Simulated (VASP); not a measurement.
# AlRh (Pm-3m) in VASP: a series of runs, part 2 of 2

VASP 6.6.1. The steps go on from the part before.

## 3. Single point, PBEsol

This run uses another cell than the first one, of 13.12 Å³/atom, 0.991 times its volume.

Input file INCAR:

```
SYSTEM = AlRh
PREC = Accurate ; ENCUT = 500
EDIFF = 1E-6 ; ISMEAR = 0
SIGMA = 0.1 ; LREAL = .FALSE.
LASPH = .TRUE. ; NELM = 120
ALGO = Normal ; ISIF = 2
LWAVE = .FALSE. ; LCHARG = .FALSE.
GGA = PS ; NBANDS = 16
GGA_COMPAT = .FALSE.
```

Input file KPOINTS:

```
Automatic mesh
0
G
  14 14 14
  0 0 0
```

Input file POSCAR:

```
AlRh
1.0
    2.9717248516      0.0000000000      0.0000000000
    0.0000000000      2.9717248516      0.0000000000
    0.0000000000      0.0000000000      2.9717248516
Al Rh
1 1
Direct
    0.0000000000      0.0000000000      0.0000000000
    0.5000000000      0.5000000000      0.5000000000
```

Potentials or basis: VASP PAW PBE potentials, release 64 (Al, Rh_pv).

On the command line:

```bash
$ cat potpaw_PBE.64/Al/POTCAR potpaw_PBE.64/Rh_pv/POTCAR > POTCAR
$ mpirun -np 1 vasp_std > vasp.out
```

OUTCAR:

```text
SYSTEM = AlRh
   PREC = Accurate
   ENCUT = 500
   EDIFF = 1E-6
   ISMEAR = 0
   LREAL = .FALSE.
   LASPH = .TRUE.
   NELM = 120
   ISIF = 2
   GGA = PS

 ion  position               nearest neighbor table
   1  0.000  0.000  0.000-   2 2.57   2 2.57   2 2.57   2 2.57   2 2.57   2 2.57   2 2.57   2 2.57

   2  0.500  0.500  0.500-   1 2.57   1 2.57   1 2.57   1 2.57   1 2.57   1 2.57   1 2.57   1 2.57

  LATTYP: Found a simple cubic cell.
 ALAT       =     2.9717248516

  Lattice vectors:

 A1 = (   2.9717248516,   0.0000000000,   0.0000000000)
 A2 = (   0.0000000000,   2.9717248516,   0.0000000000)
 A3 = (   0.0000000000,   0.0000000000,   2.9717248516)

Analysis of symmetry for initial positions (statically):
=====================================================================
 Subroutine PRICEL returns:
 Original cell was already a primitive cell.

 Routine SETGRP: Setting up the symmetry group for a
 simple cubic supercell.

 Subroutine GETGRP returns: Found 48 space group operations
 (whereof 48 operations were pure point group operations)
 out of a pool of 48 trial point group operations.

The static configuration has the point symmetry O_h .

[... 156 lines left out ...]
  ---------------------------------------------------
  free energy    TOTEN  =       -14.41206725 eV

  energy without entropy =      -14.41074330  energy(sigma->0) =      -14.41140528

 E-fermi :  11.6531     XC(G=0): -12.7964

 val. band max:       11.6055981718   @ k =   0.5000   0.3571   0.0714
 cond. band min:      11.7399420270   @ k =   0.5000   0.2857   0.0000
 fundamental gap:      0.1343438552
 Fermi energy:        11.6530708254

 k-point     1 :       0.0000    0.0000    0.0000
  band No.  band energies     occupation
      1     -35.0622      2.00000
      2     -35.0622      2.00000
      3     -35.0622      2.00000
      4       0.7354      2.00000
      5       6.6085      2.00000
      6       6.6085      2.00000
[... 433 lines left out ...]
      3     -35.0468      2.00000
      4       3.5931      2.00000
      5       6.3681      2.00000
      6       7.5782      2.00000
[... 8 lines left out ...]
     15      25.0435      0.00000
     16      27.0092      0.00000

 [... further k-points ...]
[... 5 lines left out ...]
  --------------------------------------------------------------------------------------
  -------------------------------------------------------------------------------------
  Total        0.0193368      0.0193368      0.0193368     -0.0000000     -0.0000000     -0.0000000
  in kB        1.1805102      1.1805102      1.1805102     -0.0000000     -0.0000000     -0.0000000
  external PRESSURE =       1.1805102 kB  Pullay stress =       0.0000000 kB

 VOLUME and BASIS-vectors are now :
 -----------------------------------------------------------------------------
  energy-cutoff  :      500.00
  volume of cell :       26.24
      direct lattice vectors                 reciprocal lattice vectors
     2.971724852  0.000000000  0.000000000     0.336504909  0.000000000  0.000000000
     0.000000000  2.971724852  0.000000000     0.000000000  0.336504909  0.000000000
     0.000000000  0.000000000  2.971724852     0.000000000  0.000000000  0.336504909

 POSITION                                       TOTAL-FORCE (eV/Angst)
 -----------------------------------------------------------------------------------
      0.00000      0.00000      0.00000         0.000000      0.000000      0.000000
      1.48586      1.48586      1.48586         0.000000      0.000000      0.000000
 -----------------------------------------------------------------------------------
    total drift:                                0.000000     -0.000000     -0.000000

  FREE ENERGIE OF THE ION-ELECTRON SYSTEM (eV)
  ---------------------------------------------------
  free  energy   TOTEN  =       -14.4120672464 eV

  energy  without entropy=      -14.4107433045  energy(sigma->0) =      -14.41140528
```

OSZICAR:

```text
N       E                     dE             d eps       ncg     rms          rms(c)
DAV:   1     0.125525240518E+03    0.12553E+03   -0.10278E+04  3928   0.109E+03
DAV:   2    -0.129692540888E+02   -0.13849E+03   -0.13290E+03  4472   0.314E+02
DAV:   3    -0.150493916950E+02   -0.20801E+01   -0.20773E+01  4552   0.410E+01
DAV:   4    -0.150649023475E+02   -0.15511E-01   -0.15510E-01  4728   0.370E+00
DAV:   5    -0.150651754383E+02   -0.27309E-03   -0.27309E-03  4672   0.482E-01    0.112E+01
DAV:   6    -0.145478824909E+02    0.51729E+00   -0.24877E+00  3984   0.183E+01    0.254E+00
DAV:   7    -0.144337980044E+02    0.11408E+00   -0.27308E-01  4024   0.639E+00    0.212E+00
DAV:   8    -0.144124794697E+02    0.21319E-01   -0.20043E-02  4640   0.110E+00    0.250E-01
DAV:   9    -0.144120912072E+02    0.38826E-03   -0.42859E-04  4952   0.145E-01    0.135E-01
DAV:  10    -0.144120694445E+02    0.21763E-04   -0.35260E-05  4664   0.685E-02    0.768E-03
DAV:  11    -0.144120677626E+02    0.16819E-05   -0.22961E-06  3920   0.183E-02    0.484E-03
DAV:  12    -0.144120672464E+02    0.51614E-06   -0.92319E-08  2360   0.344E-03
   1 F= -.14412067E+02 E0= -.14411405E+02  d E =-.132394E-02
```

Wall time 50 s (1 thread of Intel Xeon Platinum 8375C at 2.90GHz (Ice Lake), shared host); peak memory 0.17 GiB.

What came out:

| Quantity | Value |
| --- | --- |
| Free energy | -14.4121 eV |
| Pressure | 0.1 GPa |
| Band gap on the k mesh | zero (band 9 reaches 13.65 eV, above the bottom of band 10 at 11.10 eV) |

Caveat: the PAW data sets were made with another functional, which shifts forces and pressure a little.

## 4. Relaxation of cell and atoms, PBEsol

Input file INCAR:

```
  PREC = Accurate
  ENCUT = 500
  EDIFF = 1E-7
  ISMEAR = 0
  SIGMA = 0.1
  LREAL = False
  LASPH = True
  NELM = 120
  ALGO = Normal
  ISIF = 3
  LWAVE = False
  LCHARG = False
  GGA = PS
  IBRION = 2
  NSW = 100
  EDIFFG = -0.005
  GGA_COMPAT = False
  NELMIN = 4
```

Input file KPOINTS:

```
Automatic mesh
0
Gamma
  14 14 14
```

Input file POSCAR:

```
AlRh
1.0
    2.9806830432      0.0000000000      0.0000000000
    0.0000000000      2.9806830432      0.0000000000
    0.0000000000      0.0000000000      2.9806830432
Al Rh
1 1
Direct
    0.0000000000      0.0000000000      0.0000000000
    0.5000000000      0.5000000000      0.5000000000
```

On the command line:

```bash
$ cat potpaw_PBE.64/Al/POTCAR potpaw_PBE.64/Rh_pv/POTCAR > POTCAR
$ mpirun -np 1 vasp_std > vasp.out
```

Wall time 78 s (1 thread of Intel Xeon Platinum 8375C at 2.90GHz (Ice Lake), shared host); peak memory 0.16 GiB.

Results (log left out):

```
Free energy                            : -14.4121 eV
Relaxed volume                         : 13.13 Å³/atom
Relaxed cell                           : a = 2.972 Å, b = 2.972 Å, c = 2.972 Å, α = 90.00°, β = 90.00°, γ = 90.00°
Space group after relaxing (to 0.05 Å) : Pm-3m (No. 221)
Energy gained by relaxing              : 0.6 meV/atom
Ionic steps                            : 3
Pressure after relaxing                : 0.0 GPa
Band gap on the k mesh                 : zero (band 9 reaches 13.64 eV, above the bottom of band 10 at 11.09 eV)
```

Step by step:
```tsv
step	energy change (eV)	largest force (eV/Å)	pressure (GPa)	volume (Å³)
1	0.0000	0.0000	-1.77	26.48
2	0.0016	0.0000	2.78	25.93
3	-0.0013	0.0000	0.00	26.26
```

Final structure:
```xyz
2
Lattice="2.9723 0.0000 0.0000 0.0000 2.9723 0.0000 0.0000 0.0000 2.9723" Properties=species:S:1:pos:R:3 pbc="T T T"
Al    0.0000    0.0000    0.0000
Rh    1.4861    1.4861    1.4861
```

Levels at points of the mesh, in eV from the Fermi level:
| k point | band 6 | band 7 | band 8 | band 9 | band 10 | band 11 | band 12 | band 13 |
| --- | --- | --- | --- | --- | --- | --- | --- | --- |
| (0.00, 0.00, 0.00) | -5.04 | -1.73 | -1.73 | -1.73 | 5.05 | 5.05 | 5.05 | 9.60 |
| (0.50, 0.00, 0.00) | -4.34 | -3.25 | -3.25 | -1.51 | 0.28 | 6.64 | 9.95 | 9.95 |
| (0.50, 0.50, 0.00) | -2.89 | -2.89 | -2.58 | -2.58 | -0.55 | 3.46 | 4.46 | 9.88 |
| (0.50, 0.50, 0.50) | -5.95 | -0.48 | -0.48 | 1.80 | 2.81 | 2.81 | 2.81 | 6.77 |

Caveat: the PAW data sets were made with another functional, which shifts forces and pressure a little.

## 5. Overview

| task | cell | k mesh | gap on the mesh (eV) | pressure (GPa) |
| --- | --- | --- | --- | --- |
| single point | a = 2.981 Å, 2 atoms | 6 × 6 × 6 | none | -1.5 |
| single point | a = 2.972 Å, 2 atoms | 14 × 14 × 14 | none | 0.1 |
| relaxation of cell and atoms | relaxed from a = 2.981 Å, 2 atoms | 14 × 14 × 14 | none | 0.0 |

Alike in all rows: level PBEsol; potentials or basis VASP PAW PBE potentials, release 64 (Al, Rh_pv); no spin polarisation; cutoff (eV) 500; smearing gaussian 0.1 eV.

Caveats: the PAW data sets were made with another functional, which shifts forces and pressure a little.

Absolute energies hang on the potentials; compare differences alone.
